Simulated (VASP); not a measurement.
Write the native input for VASP 6.6.1 that does the following.

| Quantity | Value |
| --- | --- |
| Task | single point |
| Functional | PBEsol |
| Potentials or basis | VASP PAW PBE potentials, release 64 (Cd, Ag) |
| Cutoff | 500 eV |
| k mesh | 4 × 7 × 7 |
| Occupations | gaussian, width 0.05 eV |
| Spin | no spin polarisation |
| Dipole correction | no |
| Further INCAR settings | ALGO = Normal; EDIFF = 1e-06; NBANDS = 18 |

The structure of CdAg lies in POSCAR:

```
CdAg
1.0
    4.5884504642      0.0000000000      0.0000000000
    0.0000000000      1.5189454041      2.6312391822
    0.0000000000     -1.5189454041      2.6312391822
Cd Ag
1 1
Direct
    0.5000000000      0.6666104720      0.6666104720
    0.0000000000      0.3333895280      0.3333895280
```

The input as run:

INCAR

```
PREC = Accurate
ENCUT = 500
EDIFF = 1E-6
ISMEAR = 0
SIGMA = 0.05
LREAL = False
LASPH = True
NELM = 120
ALGO = Normal
ISIF = 2
LWAVE = False
LCHARG = False
GGA = PS
NBANDS = 18
GGA_COMPAT = False
```

KPOINTS

```
Automatic mesh
0
Gamma
  4 7 7
```

Potentials or basis: VASP PAW PBE potentials, release 64 (Cd, Ag).

Run with:

```console
$ cat potpaw_PBE.64/Cd/POTCAR potpaw_PBE.64/Ag/POTCAR > POTCAR
$ mpirun -np 1 vasp_std > vasp.out
```

Results of the run:

The pressure is 0.4 GPa and the band gap on the k mesh is zero (an odd number of electrons rules out a gap without spin polarisation).

Caveat: the PAW data sets were made with another functional, which shifts forces and pressure a little.

Run time: 16 s on 1 thread of Intel Xeon 8481C, with other jobs on the host, peak memory 0.17 GiB.
